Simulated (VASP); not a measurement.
# Si (I4/mmm) in VASP: settings compared, part 2 of 2

VASP 6.6.1.

**3. Single point, PBE0**

This run uses another cell than the first one, of 13.98 Å³/atom, 1.020 times its volume.

POSCAR reads:

```
Si
1.0
   -1.6269149300      1.6269149300      1.3203298500
    1.6269149300     -1.6269149300      1.3203298500
    1.6269149300      1.6269149300     -1.3203298500
Si
1
Direct
    0.0000000000      0.0000000000      0.0000000000
```

INCAR.step1 reads:

```
SYSTEM = Si
PREC = Accurate ; ENCUT = 520
EDIFF = 1E-5 ; ISMEAR = -1
SIGMA = 0.05 ; LREAL = .FALSE.
LASPH = .TRUE. ; NELM = 60
ALGO = Normal ; ISIF = 2
LWAVE = .TRUE. ; LCHARG = .FALSE.
NBANDS = 8 ; GGA = PE
```

INCAR.step2 reads:

```
SYSTEM = Si
PREC = Accurate ; ENCUT = 520
EDIFF = 1E-7 ; ISMEAR = -1
SIGMA = 0.05 ; LREAL = .FALSE.
LASPH = .TRUE. ; NELM = 60
ALGO = Normal ; ISIF = 2
LWAVE = .FALSE. ; LCHARG = .FALSE.
GGA = PE ; LHFCALC = .TRUE.
AEXX = 0.25 ; PRECFOCK = Normal
NBANDS = 8 ; ISTART = 1
```

KPOINTS reads:

```
Automatic mesh
0
G
  6 6 6
  0 0 0
```

Potentials or basis: VASP PAW PBE potentials, release 64 (Si).

Launch:

```bash
> cat potpaw_PBE.64/Si/POTCAR > POTCAR
> cp INCAR.step1 INCAR
> mpirun -np 1 vasp_std > vasp.out
> cp INCAR.step2 INCAR
> mpirun -np 1 vasp_std > vasp.out
```

It took 4.1 min on 1 thread of Intel Xeon 8259CL, shared host; peak memory 0.12 GiB.

The run converged. Its results:

```
Free energy            : -6.0477 eV
Pressure               : -0.8 GPa
Band gap on the k mesh : zero (band 2 reaches 21.50 eV, above the bottom of band 3 at 7.17 eV)
```

Stress tensor (GPa, compression positive):
```
 2.38  0.00  0.00
 0.00  2.38  0.00
 0.00  0.00 -7.30
```

Levels at points of the mesh, in eV from the Fermi level:
```
           k point  band 1  band 2  band 3  band 4  band 5
(0.00, 0.00, 0.00)  -17.15   10.86   11.57   11.57   14.43
(0.50, 0.00, 0.00)   -7.85   -7.38    5.73    7.25    7.66
(0.50, 0.50, 0.00)  -10.22   -8.97   10.44   12.87   13.24
(0.50, 0.50, 0.50)   -3.33   -3.33   -1.87    1.74    5.01
```

Caveat: the k points lie up to 0.51 Å⁻¹ apart; the PAW data sets were made with another functional, which shifts forces and pressure a little.

**4. Single point, LDA**

This run uses another cell than the first one, of 13.14 Å³/atom, 0.959 times its volume.

INCAR reads:

```
  PREC = Accurate
  ENCUT = 520
  EDIFF = 1E-6
  ISMEAR = -1
  SIGMA = 0.05
  LREAL = F
  LASPH = T
  NELM = 80
  ALGO = Normal
  ISIF = 2
  LWAVE = F
  LCHARG = F
  GGA = CA
  NBANDS = 8
```

KPOINTS reads:

```
Automatic mesh
0
Gamma
  13 13 13
```

POSCAR reads:

```
Si
1.0
   -1.5937032655      1.5937032655      1.2933767800
    1.5937032655     -1.5937032655      1.2933767800
    1.5937032655      1.5937032655     -1.2933767800
Si
1
Direct
    0.0000000000      0.0000000000      0.0000000000
```

Potentials or basis: VASP PAW LDA potentials, release 64 (Si).

Launch:

```bash
> cat potpaw_LDA.64/Si/POTCAR > POTCAR
> mpirun -np 1 vasp_std > vasp.out
```

Wall time 18 s (1 thread of Intel Xeon 8259CL, shared host); peak memory 0.12 GiB.

It converged, with:

```yaml
Free_energy: -5.5383 eV
Pressure: 6.7 GPa
Band_gap_on_the_k_mesh: zero (band 2 reaches 21.58 eV, above the bottom of band 3 at 7.63 eV)
```

Stress tensor (GPa, compression positive):
```
7.65 0.00 0.00
0.00 7.65 0.00
0.00 0.00 4.85
```

Levels at points of the mesh, in eV from the Fermi level:
```tsv
k point	band 1	band 2	band 3	band 4	band 5
(0.00, 0.00, 0.00)	-15.26	9.74	10.70	10.70	13.30
```

**5. Single point, LDA**

This run uses another cell than the first one, of 13.42 Å³/atom, 0.980 times its volume.

INCAR reads:

```
PREC = Accurate
ENCUT = 520
EDIFF = 1E-6
ISMEAR = -1
SIGMA = 0.05
LREAL = False
LASPH = True
NELM = 80
ALGO = Normal
ISIF = 2
LWAVE = False
LCHARG = False
NBANDS = 8
```

KPOINTS reads:

```
regular mesh
0
Gamma
  13 13 13
```

POSCAR reads:

```
Si
1.0
   -1.6049268977      1.6049268977      1.3024853673
    1.6049268977     -1.6049268977      1.3024853673
    1.6049268977      1.6049268977     -1.3024853673
Si
1
Direct
    0.0000000000      0.0000000000      0.0000000000
```

Launch:

```bash
> cat potpaw_LDA.64/Si/POTCAR > POTCAR
> mpirun -np 1 vasp_std > vasp.out
```

Wall time 16 s (1 thread of Intel Xeon 8259CL, shared host); peak memory 0.12 GiB.

Results (log left out):

```
Free energy            : -5.5478 eV
Pressure               : 4.2 GPa
Band gap on the k mesh : zero (band 2 reaches 21.07 eV, above the bottom of band 3 at 7.43 eV)
```

Stress tensor (GPa, compression positive):
```
5.24 0.00 0.00
0.00 5.24 0.00
0.00 0.00 2.13
```

Levels at points of the mesh, in eV from the Fermi level:
```csv
k point,band 1,band 2,band 3,band 4,band 5
"(0.00, 0.00, 0.00)",-15.05,9.69,10.48,10.48,13.19
```

**6. Single point, LDA**

INCAR, as its differences from that of step 5:

```diff
@@ -7,3 +7,3 @@
 LASPH = True
-NELM = 80
+NELM = 60
 ALGO = Normal
```

KPOINTS reads:

```
Automatic mesh
0
Gamma
  13 13 13
```

POSCAR reads:

```
Si
1.0
   -1.6159957088      1.6159957088      1.3114683088
    1.6159957088     -1.6159957088      1.3114683088
    1.6159957088      1.6159957088     -1.3114683088
Si
1
Direct
    0.0000000000      0.0000000000      0.0000000000
```

Potentials or basis: VASP PAW LDA potentials, release 64 (Si).

Launch:

```bash
> cat potpaw_LDA.64/Si/POTCAR > POTCAR
> mpirun -np 1 vasp_std > vasp.out
```

OUTCAR:

```text
PREC = Accurate
   ENCUT = 520
   EDIFF = 1E-6
   ISMEAR = -1
   LREAL = False
   LASPH = True
   NELM = 60
   ISIF = 2

 ion  position               nearest neighbor table
   1  0.000  0.000  0.000-

  LATTYP: Found a body centered tetragonal cell.
 ALAT       =     3.2319914176
 C/A-ratio  =     0.8115543263

  Lattice vectors:

 A1 = (  -1.6159957088,   1.6159957088,   1.3114683088)
 A2 = (   1.6159957088,  -1.6159957088,   1.3114683088)
 A3 = (   1.6159957088,   1.6159957088,  -1.3114683088)
[... 441 lines left out ...]
      8      34.4611      0.00000

 [... further k-points ...]

------------------------ aborting loop because EDIFF is reached ----------------------------------------

  FORCE on cell =-STRESS in cart. coord.  units (eV):
  Direction    XX          YY          ZZ          XY          YZ          ZX
  --------------------------------------------------------------------------------------
  -------------------------------------------------------------------------------------
  Total        0.2530114      0.2530114     -0.0186528      0.0000000      0.0000000      0.0000000
  in kB       29.5905116     29.5905116     -2.1815102      0.0000000      0.0000000      0.0000000
  external PRESSURE =      18.9998377 kB  Pullay stress =       0.0000000 kB

 VOLUME and BASIS-vectors are now :
 -----------------------------------------------------------------------------
  energy-cutoff  :      520.00
  volume of cell :       13.70
      direct lattice vectors                 reciprocal lattice vectors
    -1.615995709  1.615995709  1.311468309     0.000000000  0.309406762  0.381252064
     1.615995709 -1.615995709  1.311468309     0.309406762  0.000000000  0.381252064
     1.615995709  1.615995709 -1.311468309     0.309406762  0.309406762  0.000000000

 POSITION                                       TOTAL-FORCE (eV/Angst)
 -----------------------------------------------------------------------------------
      0.00000      0.00000      0.00000         0.000000      0.000000     -0.000000
 -----------------------------------------------------------------------------------
    total drift:                                0.000000      0.000000     -0.000000

  FREE ENERGIE OF THE ION-ELECTRON SYSTEM (eV)
  ---------------------------------------------------
  free  energy   TOTEN  =        -5.5531400084 eV

  energy  without entropy=       -5.5483037631  energy(sigma->0) =       -5.55072189
```

Run time: 18 s. Hardware: 1 thread of Intel Xeon 8259CL, shared host; peak memory 0.12 GiB.

What came out:

| Property | Result |
| --- | --- |
| Free energy | -5.5531 eV |
| Pressure | 1.9 GPa |
| Band gap on the k mesh | zero (band 2 reaches 20.57 eV, above the bottom of band 3 at 7.23 eV) |

Levels at points of the mesh, in eV from the Fermi level:
```tsv
k point	band 1	band 2	band 3	band 4	band 5
(0.00, 0.00, 0.00)	-14.86	9.65	10.26	10.26	13.09
```

**7. Summary**

| level | potentials or basis | cell | k mesh | grid for exact exchange (PRECFOCK) | gap on the mesh (eV) | pressure (GPa) |
| --- | --- | --- | --- | --- | --- | --- |
| PBE0 | VASP PAW PBE potentials, release 64 (Si) | a = 2.635 Å, angles 104.3, 104.3, 120.3°, 1 atom | 6 × 6 × 6 | Normal | none | 1.6 |
| PBE0 | VASP PAW PBE potentials, release 64 (Si) | a = 2.653 Å, angles 104.3, 104.3, 120.3°, 1 atom | 6 × 6 × 6 | Normal | none | -0.8 |
| LDA | VASP PAW LDA potentials, release 64 (Si) | a = 2.599 Å, angles 104.3, 104.3, 120.3°, 1 atom | 13 × 13 × 13 | - | none | 6.7 |
| LDA | VASP PAW LDA potentials, release 64 (Si) | a = 2.617 Å, angles 104.3, 104.3, 120.3°, 1 atom | 13 × 13 × 13 | - | none | 4.2 |
| LDA | VASP PAW LDA potentials, release 64 (Si) | a = 2.635 Å, angles 104.3, 104.3, 120.3°, 1 atom | 13 × 13 × 13 | - | none | 1.9 |

Alike in all rows: task single point; no spin polarisation; cutoff (eV) 520; smearing fermi-dirac 0.05 eV.

Caveats: some runs use coarse meshes; the PAW data sets were made with another functional, which shifts forces and pressure a little (some runs).

Absolute energies hang on the potentials; compare differences alone.
